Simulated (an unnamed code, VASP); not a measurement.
**AlCo: VASP beside the unnamed code**

Aim: how closely do two programs agree when they are given the same cell, functional and k mesh? The cell is taken from a series of runs on this material, whose earlier steps may have relaxed, scaled, displaced or heated it; both programs get it as it stands.

Main program and level: unnamed code; plane waves, with VASP 6.6.1 beside it; LDA.

**1. The starting structure**

Symmetry: Cmmm, No. 65, orthorhombic system. The conventional cell has a = 3.832 Å, b = 3.951 Å, c = 2.840 Å, α = 90.00°, β = 90.00°, γ = 90.00°. Al has 8 Co at 2.38 to 2.43 Å nearest. Co has 8 Al at 2.38 to 2.43 Å nearest. Farther neighbours are not listed.

Coordinates:

```
Al Co
1.0
     2.75163   -0.04210    0.00000
    -0.04210    2.75163    0.00000
     0.00000    0.00000    2.84045
Al Co
1 1
Direct
  0.00000 0.00000 0.00000
  0.50000 0.50000 0.50000
```

**2. VASP: zone-centre phonons, LDA**

Second derivatives magnify differences that forces hide, and they need a tight electronic threshold.

Lines of VASP's logs that name or quote its potential files are left out.

Input file INCAR:

```
SYSTEM = AlCo
PREC = Accurate
ENCUT = 600
EDIFF = 1E-08
NELM = 120
ISMEAR = 1
SIGMA = 0.2
LREAL = .FALSE.
ALGO = Normal
GGA = CA
NBANDS = 12
LASPH = .TRUE.
LORBIT = 11
LWAVE = .FALSE.
LCHARG = .FALSE.
ISIF = 2
IBRION = 8
GGA_COMPAT = .FALSE.
KPAR = 2
```

Input file POSCAR:

```
AlCo
1.0
    2.7516345615     -0.0421003765      0.0000000000
   -0.0421003765      2.7516345615      0.0000000000
    0.0000000000      0.0000000000      2.8404546504
Al Co
1 1
Direct
    0.0000000000      0.0000000000      0.0000000000
    0.5000000000      0.5000000000      0.5000000000
```

Input file KPOINTS:

```
Automatic mesh
0
Gamma
16 16 16
0 0 0
```

PAW data sets: Al and Co (LDA family, release 64).

Launch:

```console
mpirun -np 2 vasp_std
```

Numbers of over 12 decimals in the logs are rounded to 6 here.

What it wrote:

```text
[banner, memory and clock lines left out]
running    2 mpi-ranks, on    1 nodes
 distrk:  each k-point on    1 cores,    2 groups
 distr:  one band on    1 cores,    1 groups

 POSCAR found type information on POSCAR AlCo
 POSCAR found :  2 types and       2 ions
 LDA part: xc-table for (Slater(with rela. corr.)+CA(PZ))
 , standard interpolation
 POSCAR, INCAR and KPOINTS ok, starting setup
 FFT: planning ... GRIDC
 FFT: planning ... GRID_SOFT
 FFT: planning ... GRID
 WAVECAR not read
 entering main loop
       N       E                     dE             d eps       ncg     rms          rms(c)
DAV:   1     0.395853010795E+02    0.39585E+02   -0.59260E+03 16012   0.122E+03
DAV:   2    -0.135836032816E+02   -0.53169E+02   -0.49017E+02 16040   0.195E+02
DAV:   3    -0.153237811252E+02   -0.17402E+01   -0.17231E+01 18984   0.416E+01
DAV:   4    -0.153493692853E+02   -0.25588E-01   -0.25580E-01 17652   0.451E+00
DAV:   5    -0.153501323507E+02   -0.76307E-03   -0.76304E-03 19244   0.860E-01    0.129E+01
DAV:   6    -0.174682068738E+02   -0.21181E+01   -0.54628E+01 17668   0.105E+02    0.160E+01
DAV:   7    -0.137443869105E+02    0.37238E+01   -0.25626E+01 17768   0.670E+01    0.202E+00
DAV:   8    -0.137023474692E+02    0.42039E-01   -0.18485E-01 17276   0.355E+00    0.112E+00
DAV:   9    -0.136879200115E+02    0.14427E-01   -0.21100E-02 21820   0.186E+00    0.290E-01
DAV:  10    -0.136874461149E+02    0.47390E-03   -0.37859E-04 17808   0.162E-01    0.139E-01
DAV:  11    -0.136874291289E+02    0.16986E-04   -0.16787E-05 19812   0.391E-02    0.974E-03
DAV:  12    -0.136874280766E+02    0.10523E-05   -0.16809E-06 19952   0.136E-02    0.647E-03
DAV:  13    -0.136874280445E+02    0.32125E-07   -0.10716E-07 18608   0.359E-03    0.196E-03
DAV:  14    -0.136874280413E+02    0.31526E-08   -0.63857E-09 10836   0.109E-03
   1 F= -.13687428E+02 E0= -.13687361E+02  d E =-.201006E-03
 Linear response reoptimize wavefunctions to high precision
DAV:   1    -0.136874280412E+02    0.16257E-09   -0.10457E-09 12248   0.336E-04
DAV:   2    -0.136874280412E+02   -0.20123E-10   -0.18061E-10  9092   0.168E-04
 Linear response DOF=           4
 Linear response progress:
  Degree of freedom:   1/  4
       N       E                     dE             d eps       ncg     rms          rms(c)
RMM:   1    -0.593147334826E-02   -0.59315E-02    0.20004E-04 62112   0.635E-01
RMM:   2    -0.560075481172E-02    0.33072E-03   -0.80195E-05 41286   0.226E-01    0.606E-02
RMM:   3    -0.558276334244E-02    0.17991E-04   -0.10969E-04 45565   0.836E-02    0.299E-02
RMM:   4    -0.565427000891E-02   -0.71507E-04   -0.45195E-05 45423   0.504E-02    0.571E-03
RMM:   5    -0.565964355301E-02   -0.53735E-05   -0.33743E-06 47051   0.125E-02    0.219E-03
RMM:   6    -0.566078745502E-02   -0.11439E-05   -0.13456E-07 48104   0.272E-03    0.633E-04
RMM:   7    -0.566088456028E-02   -0.97105E-07   -0.15996E-08 45874   0.110E-03    0.548E-04
RMM:   8    -0.566099737556E-02   -0.11282E-06   -0.26085E-09 45824   0.502E-04    0.284E-04
RMM:   9    -0.566109058674E-02   -0.93211E-07   -0.39388E-10 51150   0.169E-04    0.470E-05
RMM:  10    -0.566109487489E-02   -0.42881E-08    0.98618E-12 50478   0.483E-05    0.330E-05
 first order change of Fermi-energy   0.31827E-04
 force on displaced ion       1 direction 1 :  -8.584  -1.086   0.000
 Linear response progress:
  Degree of freedom:   2/  4
       N       E                     dE             d eps       ncg     rms          rms(c)
RMM:   1    -0.653750108467E-02   -0.65375E-02    0.28803E-03 34669   0.696E-01
RMM:   2    -0.619080082128E-02    0.34670E-03   -0.12562E-05 22825   0.267E-01    0.671E-02
RMM:   3    -0.616561248317E-02    0.25188E-04   -0.17290E-04 25513   0.103E-01    0.318E-02
RMM:   4    -0.624237034871E-02   -0.76758E-04   -0.55357E-05 25463   0.561E-02    0.648E-03
RMM:   5    -0.624850671685E-02   -0.61364E-05   -0.36806E-06 26200   0.138E-02    0.280E-03
RMM:   6    -0.624996995867E-02   -0.14632E-05   -0.23154E-07 23841   0.510E-03    0.162E-03
RMM:   7    -0.625018699649E-02   -0.21704E-06   -0.43813E-08 23321   0.294E-03    0.538E-04
RMM:   8    -0.625011693968E-02    0.70057E-07   -0.86335E-09 28095   0.800E-04    0.318E-04
RMM:   9    -0.625032502440E-02   -0.20808E-06    0.29273E-10 28355   0.202E-04    0.299E-05
RMM:  10    -0.625031527551E-02    0.97489E-08    0.24274E-10 28562   0.531E-05    0.206E-05
 first order change of Fermi-energy  -0.57451E-04
 force on displaced ion       1 direction 3 :   0.000  -0.000  -8.786
 Linear response progress:
  Degree of freedom:   3/  4
       N       E                     dE             d eps       ncg     rms          rms(c)
RMM:   1    -0.169107172898E+00   -0.16911E+00   -0.10374E-01 41759   0.263E+00
RMM:   2    -0.168961259188E+00    0.14591E-03   -0.28969E-03 42295   0.562E-01    0.165E-01
RMM:   3    -0.168880657745E+00    0.80601E-04   -0.20010E-04 44594   0.118E-01    0.989E-02
RMM:   4    -0.169223336664E+00   -0.34268E-03   -0.20895E-04 47471   0.108E-01    0.692E-03
RMM:   5    -0.169197226115E+00    0.26111E-04   -0.55636E-06 49093   0.240E-02    0.493E-03
RMM:   6    -0.169186821760E+00    0.10404E-04   -0.35598E-07 44347   0.698E-03    0.371E-03
RMM:   7    -0.169165785841E+00    0.21036E-04   -0.93840E-08 41660   0.434E-03    0.263E-04
RMM:   8    -0.169162769138E+00    0.30167E-05   -0.22477E-08 51374   0.119E-03    0.980E-05
RMM:   9    -0.169163127909E+00   -0.35877E-06   -0.23978E-09 51708   0.327E-04    0.301E-05
RMM:  10    -0.169163193833E+00   -0.65924E-07   -0.60837E-10 52473   0.100E-04    0.164E-05
RMM:  11    -0.169163185227E+00    0.86059E-08   -0.32096E-10 53274   0.401E-05    0.338E-06
 first order change of Fermi-energy   0.84440E-03
 force on displaced ion       2 direction 1 :  -8.589  -1.085   0.000
 Linear response progress:
  Degree of freedom:   4/  4
       N       E                     dE             d eps       ncg     rms          rms(c)
RMM:   1    -0.170597766816E+00   -0.17060E+00   -0.10653E-01 23454   0.262E+00
RMM:   2    -0.170097013232E+00    0.50075E-03   -0.28877E-03 23623   0.570E-01    0.165E-01
RMM:   3    -0.170070325004E+00    0.26688E-04   -0.21213E-04 24877   0.118E-01    0.977E-02
RMM:   4    -0.170460500425E+00   -0.39018E-03   -0.17792E-04 26623   0.985E-02    0.818E-03
RMM:   5    -0.170441817950E+00    0.18682E-04   -0.63512E-06 27113   0.260E-02    0.652E-03
RMM:   6    -0.170435145898E+00    0.66721E-05   -0.80776E-07 23757   0.113E-02    0.351E-03
RMM:   7    -0.170414098869E+00    0.21047E-04   -0.20664E-07 27773   0.365E-03    0.477E-04
RMM:   8    -0.170410930465E+00    0.31684E-05   -0.88633E-09 28209   0.102E-03    0.130E-04
RMM:   9    -0.170410531258E+00    0.39921E-06   -0.31441E-09 28910   0.285E-04    0.346E-05
RMM:  10    -0.170410455634E+00    0.75625E-07   -0.59952E-10 28929   0.916E-05    0.163E-05
RMM:  11    -0.170410434008E+00    0.21626E-07   -0.80392E-10 27381   0.435E-05    0.133E-06
RMM:  12    -0.170410441798E+00   -0.77899E-08   -0.77011E-10 29647   0.191E-05    0.882E-07
 first order change of Fermi-energy   0.38516E-02
 force on displaced ion       2 direction 3 :  -0.000   0.000  -8.785
 Linear response finished
```

Parts of OUTCAR (step 2):

```text
ion  position               nearest neighbor table
   1  0.000  0.000  0.000-   2 2.38   2 2.38   2 2.38   2 2.38   2 2.43   2 2.43   2 2.43   2 2.43

  LATTYP: Found a base centered orthorhombic cell.
 ALAT       =     3.8318599921
 B/A-ratio  =     1.0310757301
 C/A-ratio  =     0.7412730779

 Subroutine GETGRP returns: Found  8 space group operations
 (whereof  8 operations were pure point group operations)

The static configuration has the point symmetry D_2h.

 Found    657 irreducible k-points:

   k-points           NKPTS =    657   k-points in BZ     NKDIM =    657   number of bands    NBANDS=     12

   dimension x,y,z NGX =    24 NGY =   24 NGZ =   24
   dimension x,y,z NGXF=    48 NGYF=   48 NGZF=   48

   ENCUT  =  600.0 eV  44.10 Ry    6.64 a.u.   5.50  5.50  5.67*2*pi/ulx,y,z

   NELECT =      12.0000    total number of electrons

 k-points in reciprocal lattice and weights: Automatic mesh
   0.00000000  0.00000000  0.00000000       0.000
   0.06250000 -0.00000000  0.00000000       0.001
   0.12500000 -0.00000000  0.00000000       0.001
   0.18750000 -0.00000000  0.00000000       0.001
   0.25000000 -0.00000000  0.00000000       0.001
   0.31250000 -0.00000000  0.00000000       0.001
   0.37500000 -0.00000000  0.00000000       0.001
   0.43750000  0.00000000  0.00000000       0.001
   0.50000000 -0.00000000  0.00000000       0.000
[...]
-0.43750000  0.43750000  0.50000000       0.000
   0.50000000  0.50000000  0.50000000       0.000

 average (electrostatic) potential at core
       1 -66.4127       2 -76.7841

  Total        0.7018698      0.7018698      0.0490261      0.6544147      0.0000000      0.0000000
  in kB       52.2997321     52.2997321      3.6531742     48.7636217      0.0000000      0.0000000
  external PRESSURE =      36.0842128 kB  Pullay stress =       0.0000000 kB

  energy-cutoff  :      600.00
  volume of cell :       21.50
      direct lattice vectors                 reciprocal lattice vectors
     2.751634561 -0.042100377  0.000000000     0.363505446  0.005561682  0.000000000
    -0.042100377  2.751634561  0.000000000     0.005561682  0.363505446  0.000000000
     0.000000000  0.000000000  2.840454650     0.000000000  0.000000000  0.352056316

 POSITION                                       TOTAL-FORCE (eV/Angst)
 -----------------------------------------------------------------------------------
      0.00000      0.00000      0.00000        -0.000000      0.000000      0.000000
      1.35477      1.35477      1.42023         0.000000      0.000000      0.000000
 -----------------------------------------------------------------------------------
    total drift:                                0.000000     -0.000000     -0.000000

 Eigenvectors and eigenvalues of the dynamical matrix
 ----------------------------------------------------

   1 f  =   11.301189 THz    71.007463 2PiTHz  376.967078 cm-1    46.737940 meV
             X         Y         Z           dx          dy          dz
      0.000000  0.000000  0.000000    -0.585602   -0.585602   -0.000000
      1.354767  1.354767  1.420227     0.396321    0.396321   -0.000000

   2 f  =   10.771025 THz    67.676349 2PiTHz  359.282737 cm-1    44.545362 meV
             X         Y         Z           dx          dy          dz
      0.000000  0.000000  0.000000     0.000000    0.000000    0.828242
      1.354767  1.354767  1.420227    -0.000000   -0.000000   -0.560371

   3 f  =    9.952040 THz    62.530511 2PiTHz  331.964321 cm-1    41.158312 meV
             X         Y         Z           dx          dy          dz
      0.000000  0.000000  0.000000    -0.585568    0.585568    0.000000
      1.354767  1.354767  1.420227     0.396371   -0.396371    0.000000

   4 f/i=    0.000364 THz     0.002285 2PiTHz    0.012132 cm-1     0.001504 meV
             X         Y         Z           dx          dy          dz
      0.000000  0.000000  0.000000    -0.000000   -0.000000    0.560371
      1.354767  1.354767  1.420227    -0.000000   -0.000000    0.828242

   5 f/i=    0.001142 THz     0.007173 2PiTHz    0.038082 cm-1     0.004722 meV
             X         Y         Z           dx          dy          dz
      0.000000  0.000000  0.000000     0.396321    0.396321    0.000000
      1.354767  1.354767  1.420227     0.585602    0.585602    0.000000

   6 f/i=    0.001859 THz     0.011683 2PiTHz    0.062025 cm-1     0.007690 meV
             X         Y         Z           dx          dy          dz
      0.000000  0.000000  0.000000     0.396371   -0.396371   -0.000000
      1.354767  1.354767  1.420227     0.585568   -0.585568   -0.000000

 ELASTIC MODULI CONTR FROM IONIC RELAXATION (kBar)
 Direction    XX          YY          ZZ          XY          YZ          ZX
 --------------------------------------------------------------------------------
 XX           0.0000      0.0000      0.0000      0.0000      0.0000      0.0000
 YY           0.0000      0.0000      0.0000      0.0000      0.0000      0.0000
 ZZ           0.0000      0.0000      0.0000      0.0000      0.0000      0.0000
 XY           0.0000      0.0000      0.0000      0.0000      0.0000      0.0000
 YZ           0.0000      0.0000      0.0000      0.0000      0.0000      0.0000
 ZX           0.0000      0.0000      0.0000      0.0000      0.0000      0.0000
 --------------------------------------------------------------------------------
```

This run has no spin polarisation, so a moment on Co, if there is one, isn't seen.

[end of part 1 of 2]

[Lines on the potential files, build, host, timing and source positions are cut from VASP's logs without a mark.]

[Logs are printed without paths, hosts, clocks, repeated set-up lines and the standing remarks that a program may print on its own settings, such as how far it seeks lower states.]

[Hosts, paths, dates, database ids (printed as entryN), source tags and the programs' standing remarks are cut or masked in the printed files.]

[VASP runs that did not converge can be left out without a line of their own.]
